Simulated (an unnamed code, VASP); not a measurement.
# Cross-check of Te3Pb16Se13 (PbSe0.8Te0.2, rock salt) between VASP and the unnamed code, part 2 of 2

Wanted: the spread between two codes on one cell, functional and k mesh. The cell is invented: As first built, before any earlier steps moved the atoms or strained the cell (in the runner's words): 1x2x2 conventional cells of the PbSe type (32 atoms: 13 Se, 3 Te, 16 Pb); Se/Te share their sites, the best of 600 random draws by like-pair counts in two shells; start lattice by linear mixing of the end members' cells; atoms moved at random by 0.02 A. It may not be a known or stable phase. The structure shown is the end of the unnamed-code relaxation below.

VASP 6.6.1 and the unnamed code.

So far: The starting structure; the unnamed code: relaxation, PBE.

### Step 3. VASP: single point, PBE

Level of this step: PBE; plane waves and PAW (Se, Te, Pb_d); invented cell (VASP).

The same cell, functional, mesh and smearing now go to VASP, with its own data sets.

Lines of VASP's logs that name or quote its potential files are left out.

The input, INCAR:

```
SYSTEM = Te3Pb16Se13
PREC = Accurate
ENCUT = 500
EDIFF = 1E-06
NELM = 120
ISMEAR = 1
SIGMA = 0.15
LREAL = Auto
ALGO = Normal
GGA = PE
NBANDS = 188
LORBIT = 11
LWAVE = .FALSE.
LCHARG = .FALSE.
ISIF = 2
LASPH = .TRUE.
GGA_COMPAT = .FALSE.
EFERMI = MIDGAP
KPAR = 2
```

The input, POSCAR:

```
Te3Pb16Se13
1.0
    6.1245450000      0.0002560000     -0.0000710000
    0.0004920000     13.9334140000     -0.4395310000
   -0.0001530000     -0.4393980000     13.4573240000
Se Te Pb
13 3 16
Direct
    0.5003500000      0.9977400000      0.0121300000
    0.5001300000      0.1945900000      0.2864800000
    0.0001600000      0.9787600000      0.2736400000
    0.0000300000      0.2231300000      0.0636800000
    0.5003300000      0.0141700000      0.5262700000
    0.0007400000      0.0056300000      0.7595900000
    0.0004600000      0.2503900000      0.5300600000
    0.5000100000      0.4484300000      0.0231900000
    0.5000500000      0.7530300000      0.2328000000
    0.0005000000      0.7876100000      0.9967300000
    0.5002000000      0.7736300000      0.7554500000
    0.0004500000      0.5513800000      0.7067500000
    0.0008800000      0.7852400000      0.4953000000
    0.5007900000      0.2378700000      0.8016600000
    0.0004900000      0.5191500000      0.2450000000
    0.5001200000      0.5453500000      0.4847200000
    0.0005000000      0.9990600000      0.9791100000
    0.0000700000      0.1892100000      0.2751100000
    0.5002400000      0.9869200000      0.2304600000
    0.5005100000      0.2403300000      0.0330000000
    0.0004600000      0.9916500000      0.4962300000
    0.0007100000      0.2139600000      0.7412300000
    0.5005100000      0.0131800000      0.7433400000
    0.5001800000      0.2155200000      0.4991800000
    0.0002100000      0.4285700000      0.0331100000
    0.0003900000      0.7592800000      0.2063600000
    0.5004900000      0.5387800000      0.2237900000
    0.5004100000      0.7908700000      0.9751600000
    0.0002200000      0.4683900000      0.5055800000
    0.0005300000      0.7634900000      0.7090600000
    0.5005900000      0.5678600000      0.7134700000
    0.5001400000      0.7647000000      0.4512200000
```

The input, KPOINTS:

```
Automatic mesh
0
Gamma
3 1 1
0 0 0
```

PAW data sets: Se, Te and Pb_d (PBE family, release 64).

Command:

```bash
$ mpirun -np 4 vasp_std
```

Numbers of over 12 decimals in the logs are rounded to 6 here.

The program printed:

```text
[banner, memory and clock lines left out]
running    4 mpi-ranks, on    1 nodes
[...]
LDA part: xc-table for (Slater+PW92), standard interpolation
 POSCAR, INCAR and KPOINTS ok, starting setup
[...]
entering main loop
       N       E                     dE             d eps       ncg     rms          rms(c)
DAV:   1     0.368262902093E+04    0.36826E+04   -0.13535E+05   752   0.164E+03
DAV:   2     0.459526475781E+03   -0.32231E+04   -0.31401E+04   760   0.456E+02
DAV:   3    -0.810668574033E+02   -0.54059E+03   -0.51683E+03   932   0.216E+02
DAV:   4    -0.129316871288E+03   -0.48250E+02   -0.47511E+02   928   0.634E+01
[...]
DAV:  15    -0.125818800454E+03   -0.27553E-05   -0.68352E-06   784   0.866E-03    0.490E-03
DAV:  16    -0.125818805087E+03   -0.46331E-05   -0.71528E-06   640   0.672E-03    0.207E-03
DAV:  17    -0.125818805686E+03   -0.59903E-06   -0.67613E-07   512   0.325E-03
   1 F= -.12581881E+03 E0= -.12582307E+03  d E =0.127930E-01
```

Parts of OUTCAR (step 3):

```text
  Total       -0.1113705      0.3491501      0.2742030     -0.0090357     -0.2972269     -0.0050090
  in kB       -0.1555386      0.4876186      0.3829485     -0.0126192     -0.4151033     -0.0069955
  external PRESSURE =       0.2383428 kB  Pullay stress =       0.0000000 kB

 POSITION                                       TOTAL-FORCE (eV/Angst)
 -----------------------------------------------------------------------------------
      3.06491     13.89672     -0.27534         0.001430      0.006796     -0.004865
      3.06312      2.58555      3.76969        -0.000259     -0.009530     -0.003386
      0.00142     13.51723      3.25227         0.000612     -0.012730     -0.001180
      0.00028      3.08098      0.75889         0.002985     -0.007006      0.010118
      3.06422     -0.03368      7.07592         0.001310     -0.018105     -0.011815
      0.00442     -0.25532     10.21957        -0.000789     -0.006008      0.014257
      0.00286      3.25588      7.02313        -0.001450      0.015279     -0.015448
      3.06255      6.23810      0.11494         0.002439      0.009844      0.002946
      3.06291     10.39011      2.80185         0.001367     -0.000553      0.012965
      0.00330     10.53614     13.06714         0.000876     -0.002929     -0.001779
      3.06376     10.44749      9.82627         0.000697     -0.000755     -0.002532
      0.00292      7.37206      9.26862        -0.000715      0.002815     -0.006673
      0.00570     10.72344      6.32028         0.001063     -0.015117     -0.006216
      3.06711      2.96222     10.68361        -0.001139      0.006879      0.015323
[...]
-----------------------------------------------------------------------------------
    total drift:                               -0.006646      0.002704     -0.013760

  FREE ENERGIE OF THE ION-ELECTRON SYSTEM (eV)
  ---------------------------------------------------
  free  energy   TOTEN  =      -125.8188056859 eV

  energy  without entropy=     -125.8315986784  energy(sigma->0) =     -125.82307002

[... 3 further parts left out ...]
[key lines of the parts left out:]
E-fermi :   3.2505
```

Methfessel-Paxton smearing is not meant for a cell with a gap.

### Step 4. Comparison

Known differences besides the potentials themselves: the data sets hold 480 valence electrons in the unnamed code (on its default PAW (the set named soft_2) files) and 320 in VASP; the cutoff is 420 eV in the unnamed code and 500 eV in VASP (PREC = Accurate, projectors in real space); the unnamed code's pressure holds a Pulay correction, VASP's none. Total energies have different zeros and are not compared.

The two programs side by side:

```tsv
quantity	unnamed code	VASP	difference
pressure (GPa)	0.04	0.02	+0.02
gap on the k mesh (eV)	1.159	1.165	-0.006
```

The largest component of a force difference here is 15 meV/Å. A gap on the mesh is an upper bound, since the band edges may lie between its points; neither run holds spin-orbit coupling, which can move the band edges of a compound of Pb.

### Step 5. Summary of results

```json
{"difference in gap on the k mesh (single point, PBE)": "-0.0058 eV", "r.m.s. force difference (single point, PBE)": "6.2 meV/Å"}
```

The r.m.s. force difference is 6.2 meV/Å (single point, PBE), within the 12 meV/Å picked in this series as the mark of a large difference. The data sets hold unlike numbers of valence electrons (480 in the unnamed code and 320 in VASP), so part of the differences may come from the potentials. How closely two codes agree says nothing of how well the functional describes the real material.

[Lines on the potential files, build, host, timing and source positions are cut from VASP's logs without a mark.]

[Logs are printed without paths, hosts, clocks, repeated set-up lines and the standing remarks that a program may print on its own settings, such as how far it seeks lower states.]

[Hosts, paths, dates, database ids (printed as entryN), source tags and the programs' standing remarks are cut or masked in the printed files.]

[VASP runs that did not converge can be left out without a line of their own.]
